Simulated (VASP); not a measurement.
Be15B8 (a cell with a defect), 23 atoms in the cell. The cell holds a defect, 23 atoms: a = 6.636 Å, b = 6.636 Å, c = 6.636 Å, α = 60.00°, β = 60.00°, γ = 60.00°. 

```yaml
Program: VASP 6.6.1
Task: single point
Functional: PBE
Potentials_or_basis: VASP PAW PBE potentials, release 64 (Be, B)
Cutoff: 520 eV
k_mesh: 3 × 3 × 3
Occupations: methfessel-paxton, width 0.15 eV
Spin: no spin polarisation
Dipole_correction: no
Further_INCAR_settings: LREAL = Auto; ALGO = Normal; EDIFF = 1e-06; NBANDS = 44
```

Potentials or basis: VASP PAW PBE potentials, release 64 (Be, B).

Command:

```console
$ cat potpaw_PBE.64/Be/POTCAR potpaw_PBE.64/B/POTCAR > POTCAR
$ mpirun -np 1 vasp_std > vasp.out
```

Hardware: 1 thread of Intel(R) Xeon(R) Platinum 8559C (Emerald Rapids), with other jobs on the host.

Task: Estimate the wall time of this run.

Result: Wall time 3.6 min on 1 thread of Intel(R) Xeon(R) Platinum 8559C (Emerald Rapids), on a shared host, peak memory 0.37 GiB. Counts: scf iterations 16, k points 14.
